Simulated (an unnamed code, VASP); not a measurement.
# GeS (Pnma) in two plane-wave programs

Aim: how closely do two programs agree when they are given the same cell, functional and k mesh? The two relaxations start from unlike cells of this crystal (the structure described is the unnamed code's start), so only their ends are compared.

Main program and level: unnamed code; plane waves, with VASP 6.6.1 beside it; PBEsol.

### Step 1. The structure

It takes space group Pnma (No. 62, orthorhombic). Conventional cell: a = 10.781 Å, b = 3.603 Å, c = 4.523 Å, α = 90.00°, β = 90.00°, γ = 90.00°. Nearest to Ge lie 3 S at 2.42 to 2.44 Å. Nearest to S lie 3 Ge at 2.42 to 2.44 Å. Farther neighbours and most contacts between anions are not listed.

Structure file:

```cif
data_structure
_symmetry_space_group_name_H-M 'Pnma'
_symmetry_Int_Tables_number 62
_cell_length_a 10.7808
_cell_length_b 3.6031
_cell_length_c 4.5231
_cell_angle_alpha 90.000
_cell_angle_beta 90.000
_cell_angle_gamma 90.000
_cell_volume 175.70
loop_
_atom_site_label
_atom_site_type_symbol
_atom_site_symmetry_multiplicity
_atom_site_Wyckoff_symbol
_atom_site_fract_x
_atom_site_fract_y
_atom_site_fract_z
_atom_site_occupancy
Ge1 Ge 4 c 0.37225 0.25000 0.86689 1
S1 S 4 c 0.15483 0.25000 0.01479 1
```

### Step 2. The unnamed code: relaxation of cell and atoms, PBEsol

The unnamed code runs on its default PAW (the set named soft_2) files.

The relaxed volume is the usual yardstick between codes: in a stiff, nearly cubic crystal its relative difference is about their pressure difference at one cell divided by the bulk modulus.

The input, input.yaml:

```yaml
crystal:
  lattice:
    - [10.7807516, 0.0, 0.0]
    - [0.0, 3.6031404, 0.0]
    - [0.0, 0.0, 4.5231251]
  atoms:
    - { symbol: Ge, position: [0.87224634, 0.25, 0.36689105] }
    - { symbol: Ge, position: [0.12775366, 0.75, 0.63310895] }
    - { symbol: Ge, position: [0.62775366, 0.75, 0.86689105] }
    - { symbol: Ge, position: [0.37224634, 0.25, 0.13310895] }
    - { symbol: S, position: [0.65483072, 0.25, 0.51478817] }
    - { symbol: S, position: [0.34516928, 0.75, 0.48521183] }
    - { symbol: S, position: [0.84516928, 0.75, 0.01478817] }
    - { symbol: S, position: [0.15483072, 0.25, 0.98521183] }
basis:
  ecutwfc: 420
  xc_grid: 2
hamiltonian:
  xc: pbesol
kpoints:
  mp_grid: { grid: [3, 7, 6] }
scf:
  occupations: { method: fermi_dirac, width: 0.01 }
  max_iter: 150
output:
  forces: true
  stress: true
relax:
  f_tol: 0.01
  max_steps: 60
  cell: {}
checkpoint:
  write: "../pbesol.run"
  compress: false
  write_wavefunctions: false
  write_every: 100000
```

Command:

```sh
$ dft run input.yaml --threads 1 --pin off --max-ram 2355MiB --backend cpu --events-out ev --progress --plain --runs-dir out
```

Numbers of over 12 decimals in the logs are rounded to 6 here.

What it wrote:

```text
Engine: dft, aarch64-unknown-linux-gnu
Pseudopotentials: kind: paw
Pseudopotential: Ge, paw, valence charge 14, recommended cutoff 420 eV (normal), Ge.paw
Pseudopotential: S, paw, valence charge 6, recommended cutoff 420 eV (normal), S.paw
Functional definition: PBEsol
  exchange = pbesol_x
  correlation = pbesol_c
Crystal: 8 atoms, lattice volume = 175.699 Å³
Basis set: ecut = 420 eV, 3451 PW (Γ), exchange–correlation on 150×50×64 points (8 copies of the dense FFT grid, shifted against one another)
Bands: 48, of which v1, the nominal top of the filled ones, is band 40 counted from 1 (39 counted from 0)
Symmetry: 8 space group operations
Space group: Pnma (ITA 62), of the structure as read, at distance tolerance 5.6e-5 Å
k-points: 32 of 126
Non-local potential: Ge, projectors of the file, l = 0: 2, l = 1: 2, l = 2: 3, l = 3: 1
Non-local potential: S, projectors of the file, l = 0: 2, l = 1: 2, l = 2: 2
PAW form: soft (Blöchl's): semilocal exchange-correlation on the pseudo side does not see the compensation charge
PAW frozen core: Ge, regenerated for the run's functional, and the local potential with it (the file was generated under x = pbe(κ = 0.804, μ = 0.219515), c = pbe(β = 0.066725))
PAW frozen core: S, regenerated for the run's functional, and the local potential with it (the file was generated under x = pbe(κ = 0.804, μ = 0.219515), c = pbe(β = 0.066725))
PAW one-centre angular grid: Ge, 590 points (default); XC on 64 Gauss nodes
PAW one-centre angular grid: S, 110 points (default); XC on 64 Gauss nodes
Initial density: superposition of atomic densities (neutral atoms: chi_scale 0, normalization atom), corrected by the library's trained network
Initial wavefunctions: pseudopotential atomic-orbital guess
Functional: x = pbesol(κ = 0.804, μ = 0.123457), c = pbesol(β = 0.046)
SCF iter   1: F=—  HF=-20555.853838 eV  |F-HF|=—  |Δ(HF+E_count)|=         —  Δρ=5.39e-3  dr2=1.03e-1  ethr=1.77e-3  ⟨swp⟩=6.5  Hψ=5942  notcnv=0
preconditioner: auto → Resta (q_TF=auto, 2.393 Å⁻¹)  ε∞=2.9  [insulator: Δε(μ)=0.985 eV  Ē_g=18.070 eV  σ=0.010 eV  W_gap=1.00  n_scr=44 (ndim 8)  ℏωp=25.1 eV  f_vac=0.000  D(μ)=0.00/eV (n_scr^D=0)  ε∞_Penn≈2.9]
SCF iter   2: F=—  HF=-20555.825255 eV  |F-HF|=—  |Δ(HF+E_count)|=   2.86e-2  Δρ=1.44e-3  dr2=4.07e-3  ethr=1.28e-4  ⟨swp⟩=2.1  Hψ=2261  notcnv=0  defer=94
SCF iter   3: F=—  HF=-20555.824815 eV  |F-HF|=—  |Δ(HF+E_count)|=   4.41e-4  Δρ=6.56e-4  dr2=6.67e-4  ethr=5.09e-6  ⟨swp⟩=3.0  Hψ=2885  notcnv=0  defer=94
SCF iter   4: F=—  HF=-20555.824897 eV  |F-HF|=—  |Δ(HF+E_count)|=   8.26e-5  Δρ=1.76e-4  dr2=5.24e-5  ethr=8.34e-7  ⟨swp⟩=2.8  Hψ=2762  notcnv=0  defer=94
SCF iter   5: F=—  HF=-20555.824805 eV  |F-HF|=—  |Δ(HF+E_count)|=   9.20e-5  Δρ=4.49e-5  dr2=2.56e-6  ethr=6.54e-8  ⟨swp⟩=2.0  Hψ=2722  notcnv=0  defer=94
SCF iter   6: F=—  HF=-20555.824808 eV  |F-HF|=—  |Δ(HF+E_count)|=   2.66e-6  Δρ=1.45e-5  dr2=2.23e-7  ethr=3.20e-9  ⟨swp⟩=2.0  Hψ=2719  notcnv=0  defer=94
SCF iter   7: F=-20555.824808 eV  HF=-20555.824808 eV  |F-HF|=3.63e-9  |Δ(HF+E_count)|=   3.44e-7  Δρ=1.52e-6  dr2=3.25e-9  ethr=1.25e-10  ⟨swp⟩=4.0  Hψ=4864  notcnv=0
SCF 1 converged in 7 iterations: F = -20555.824808 eV  dr2 = 3.25e-9
  greatest PAW one-centre occupation: 0.998 electrons in one spin orbital (limit 2), on the Ge atom at site 3 (counted from 0), in its partial waves of l = 2
relax step   1: F+E_penalty+E_count = -20555.82480833 eV  Δ(F+E_penalty+E_count) = +0.000e0 eV  max|allowed force component| = 1.402e-1 eV/Å  Δτ_max = 0.0000 Å  P = -1.397 GPa  Ω = 175.699 Å³  (7 SCF iters, dr2 threshold 1.00e-7 eV, accepted)
[...]
relax step   6: F+E_penalty+E_count = -20556.02139083 eV  Δ(F+E_penalty+E_count) = -1.509e-3 eV  max|allowed force component| = 1.278e-2 eV/Å  Δτ_max = 0.0237 Å  P = -0.014 GPa  Ω = 156.672 Å³  energy of the carried Pulay correction = +2.088e-3 eV  (5 SCF iters, dr2 threshold 6.86e-8 eV, accepted)
[...]
relax step   7: F+E_penalty+E_count = -20556.02161366 eV  Δ(F+E_penalty+E_count) = -2.228e-4 eV  max|allowed force component| = 1.012e-2 eV/Å  Δτ_max = 0.0110 Å  P = +0.095 GPa  Ω = 156.531 Å³  energy of the carried Pulay correction = +2.104e-3 eV  (5 SCF iters, dr2 threshold 2.24e-8 eV, accepted)
[...]
relax step   8: F+E_penalty+E_count = -20556.02168157 eV  Δ(F+E_penalty+E_count) = -6.791e-5 eV  max|allowed force component| = 1.574e-3 eV/Å  Δτ_max = 0.0015 Å  P = -0.018 GPa  Ω = 156.742 Å³  energy of the carried Pulay correction = +2.080e-3 eV  (4 SCF iters, dr2 threshold 4.59e-8 eV, accepted)
[...]
relax step   9: F+E_penalty+E_count = -20556.01941373 eV  Δ(F+E_penalty+E_count) = +2.268e-3 eV  max|allowed force component| = 1.491e-3 eV/Å  Δτ_max = 0.0000 Å  P = -0.014 GPa  Ω = 156.742 Å³  stress off target by 2.41e-2 GPa  SCF on the basis re-selected at this cell (its energy is not comparable with the rows above)  (6 SCF iters)
basis re-selected at this cell: Δ(F+E_penalty+E_count) = +2.268e-3 eV, ΔP = +0.003 GPa vs the last step (what re-selecting the basis moved, of the pressure what is left beyond the Pulay correction that the steps carried, after the strain that the cell walked since its last selection, with what the two solves' SCF thresholds leave and, on support functions, any second-order correction that the steps lacked; it is no measure of the basis error at this ecutwfc). The dense FFT grid was sized anew with the basis: this SCF ran on 72×25×30 points, the steps before it on 75×25×32, so part of this shift can come from that change (see relax.cell in the input reference). [rest of the remark cut]
SCF converged after 6 iterations
Free energy (F): -20556.019414 eV
Harris-Foulkes:  -20556.019414 eV  (|F-HF|=1.27e-10)
Internal energy: -20556.019414 eV  (E = F + TS)
E sigma→0 (E₀):  -20556.019414 eV
Fermi energy:    8.573332 eV
--- Per-component energies (eV) ---
  E_band       = -561.541615
  E_kinetic    = 865.535654
  E_local      = -10039.962278  (includes V_loc(G=0)·N_el)
  E_nonlocal   = 1779.496061
  E_hartree    = 4339.468100
  E_xc         = -683.999961
  E_vxc        = -607.232483  (∫ρ·V_xc dr)
  E_paw        = -10234.467141  (= ΣΔE_a)
  E_vpaw       = -1238.315848  (= ΣTr[D̂ρ^β])
  E_aug_tail   = 0.001090  (compensation charges beyond the density's cutoff)
  E_ewald      = -6586.010481
  E_core_change = 3.919542  (= ΣΔE_core)
  E_smearing   = -0.000000  (= −TS)
  E_closure    = 0.000000  (closes the sum)
  Σ components = -20556.019414   (vs F -20556.019414, Δ=0.00e0)
--- Forces (eV/Å), atoms counted from 1 ---
  atom   1  Ge    -0.00145811     0.00000000    -0.00149083
  atom   2  Ge     0.00145811    -0.00000000     0.00149083
  atom   3  Ge     0.00145811     0.00000000    -0.00149083
  atom   4  Ge    -0.00145811    -0.00000000     0.00149083
  atom   5  S      0.00107756    -0.00000000     0.00128786
  atom   6  S     -0.00107756     0.00000000    -0.00128786
  atom   7  S     -0.00107756    -0.00000000     0.00128786
  atom   8  S      0.00107756     0.00000000    -0.00128786
  max |Σ_I F_I| component: 4.34e-19 eV/Å
--- Stress (GPa, compression-positive) ---
       -0.024076       0.000000       0.000000
        0.000000      -0.004559      -0.000000
        0.000000      -0.000000      -0.014498
  P = ⅓ Tr σ = -0.0144 GPa (-0.144 kbar)
--- Relaxed structure (8 steps of the walk, 8 accepted, 1 SCFs on fresh bases) ---
  F+E_penalty+E_count = -20556.01941373 eV   max|allowed force component| = 1.491e-3 eV/Å   (the final SCF, on the basis selected at the relaxed cell)
  cell:  # Å, volume = 156.7420 Å³
    - [10.307471, 0.0, 0.0]
    - [0.0, 3.663732, 0.0]
    - [0.0, 0.0, 4.150588]
  atoms:
    - { symbol: Ge, position: [0.880426, 0.250000, 0.380269] }
    - { symbol: Ge, position: [0.119574, 0.750000, 0.619731] }
    - { symbol: Ge, position: [0.619574, 0.750000, 0.880269] }
    - { symbol: Ge, position: [0.380426, 0.250000, 0.119731] }
    - { symbol: S, position: [0.647772, 0.250000, 0.495230] }
    - { symbol: S, position: [0.352228, 0.750000, 0.504770] }
    - { symbol: S, position: [0.852228, 0.750000, -0.00476968] }
    - { symbol: S, position: [0.147772, 0.250000, 1.004770] }
```

Wall time 2.2 min (1 thread of Arm Neoverse V2, shared host).

### Step 3. VASP: relaxation of cell and atoms, PBEsol

Its own start cell and the same functional, mesh and smearing now go to VASP, with its own data sets.

Lines of VASP's logs that name or quote its potential files are left out.

The input, INCAR:

```
SYSTEM = GeS
PREC = Accurate
ENCUT = 500
EDIFF = 1E-07
NELM = 120
ISMEAR = -1
SIGMA = 0.01
LREAL = .FALSE.
ALGO = Normal
GGA = PS
NBANDS = 49
LORBIT = 11
LWAVE = .FALSE.
LCHARG = .FALSE.
ISIF = 3
IBRION = 2
NSW = 80
EDIFFG = -0.005
LASPH = .TRUE.
GGA_COMPAT = .FALSE.
NELMIN = 4
EFERMI = MIDGAP
KPAR = 2
```

The input, POSCAR:

```
GeS
1.0
   10.3057384365      0.0000000000      0.0000000000
    0.0000000000      3.6607980299      0.0000000000
    0.0000000000      0.0000000000      4.1553468628
Ge S
4 4
Direct
    0.8804054982      0.2500000000      0.3810910033
    0.1195944091      0.7500000000      0.6189089967
    0.6195944091      0.7500000000      0.8810911138
    0.3804054982      0.2500000000      0.1189088862
    0.6478142421      0.2500000000      0.4962394476
    0.3521856652      0.7500000000      0.5037605524
    0.8521856652      0.7500000000      0.9962395582
    0.1478143348      0.2500000000      0.0037604418
```

The input, KPOINTS:

```
Automatic mesh
0
Gamma
3 7 6
0 0 0
```

The projector-augmented-wave data sets are Ge_d and S (PBE family, release 64).

Command:

```sh
$ mpirun -np 2 vasp_std
```

What it wrote:

```text
[banner, memory and clock lines left out]
running    2 mpi-ranks, on    1 nodes
 distrk:  each k-point on    1 cores,    2 groups
 distr:  one band on    1 cores,    1 groups

 POSCAR found type information on POSCAR GeS
 POSCAR found :  2 types and       8 ions
|                                                                             |
|               ----> ADVICE to this user running VASP <----                  |
|                                                                             |
|     You enforced a specific xc type in the INCAR file but a different       |
|     [... a line on the potential file left out ...]
|     I HOPE YOU KNOW WHAT YOU ARE DOING!                                     |
|                                                                             |

 LDA part: xc-table for (Slater+PW92), standard interpolation
 POSCAR, INCAR and KPOINTS ok, starting setup
 FFT: planning ... GRIDC
 FFT: planning ... GRID_SOFT
 FFT: planning ... GRID
 WAVECAR not read
 entering main loop
       N       E                     dE             d eps       ncg     rms          rms(c)
DAV:   1     0.921317236538E+03    0.92132E+03   -0.35362E+04  3972   0.364E+03
DAV:   2     0.147570032824E+03   -0.77375E+03   -0.74181E+03  3136   0.982E+02
DAV:   3    -0.246938774758E+02   -0.17226E+03   -0.16347E+03  3555   0.234E+02
DAV:   4    -0.397944715959E+02   -0.15101E+02   -0.14823E+02  3852   0.744E+01
DAV:   5    -0.402985500584E+02   -0.50408E+00   -0.50204E+00  3678   0.143E+01    0.133E+01
DAV:   6    -0.397128111194E+02    0.58574E+00   -0.11831E+00  4436   0.660E+00    0.844E+00
DAV:   7    -0.396818341116E+02    0.30977E-01   -0.53644E-01  4176   0.305E+00    0.120E+00
DAV:   8    -0.396697879365E+02    0.12046E-01   -0.74788E-02  4301   0.203E+00    0.412E-01
DAV:   9    -0.396700563064E+02   -0.26837E-03   -0.77701E-03  3645   0.442E-01    0.145E-01
DAV:  10    -0.396701076622E+02   -0.51356E-04   -0.56869E-04  4245   0.131E-01    0.626E-02
DAV:  11    -0.396701234499E+02   -0.15788E-04   -0.51990E-05  4349   0.466E-02    0.166E-02
DAV:  12    -0.396701224128E+02    0.10371E-05   -0.12211E-05  4027   0.171E-02    0.624E-03
DAV:  13    -0.396701226649E+02   -0.25209E-06   -0.20813E-06  3973   0.913E-03    0.205E-03
DAV:  14    -0.396701225951E+02    0.69756E-07   -0.24808E-07  2981   0.398E-03
   1 F= -.39670123E+02 E0= -.39670123E+02  d E =-.396701E+02
[...]
2 F= -.39670147E+02 E0= -.39670147E+02  d E =-.239782E-04
[...]
3 F= -.39670148E+02 E0= -.39670148E+02  d E =-.249384E-04
 curvature:  -0.41 expect dE=-0.680E-05 dE for cont linesearch -0.387E-08
 trial: gam= 0.24945 g(F)=  0.121E-04 g(S)=  0.437E-05 ort = 0.768E-06 (trialstep = 0.967E+00)
 search vector abs. value=  0.208E-04
 bond charge predicted
       N       E                     dE             d eps       ncg     rms          rms(c)
DAV:   1    -0.396701894484E+02   -0.41897E-04   -0.20465E-03  4544   0.280E-01    0.386E-02
DAV:   2    -0.396701718676E+02    0.17581E-04   -0.10011E-04  4133   0.109E-01    0.209E-02
DAV:   3    -0.396701626559E+02    0.92118E-05   -0.12549E-05  4038   0.361E-02    0.923E-03
DAV:   4    -0.396701613944E+02    0.12615E-05   -0.46010E-06  4024   0.146E-02    0.254E-03
DAV:   5    -0.396701616132E+02   -0.21876E-06   -0.10532E-06  3446   0.836E-03    0.126E-03
DAV:   6    -0.396701616603E+02   -0.47097E-07   -0.53603E-08  1750   0.198E-03
   4 F= -.39670162E+02 E0= -.39670162E+02  d E =-.141268E-04
 trial-energy change:   -0.000014  1 .order   -0.000014   -0.000016   -0.000012
 step:   3.5859(harm=  3.5859)  dis= 0.00087  next Energy=   -39.670177 (dE=-0.299E-04)
 reached required accuracy - stopping structural energy minimisation
```

(Part 1 of 2 ends here.)

[Lines on the potential files, build, host, timing and source positions are cut from VASP's logs without a mark.]

[Logs are printed without paths, hosts, clocks, repeated set-up lines and the standing remarks that a program may print on its own settings, such as how far it seeks lower states.]

[Hosts, paths, dates, database ids (printed as entryN), source tags and the programs' standing remarks are cut or masked in the printed files.]

[VASP runs that did not converge can be left out without a line of their own.]
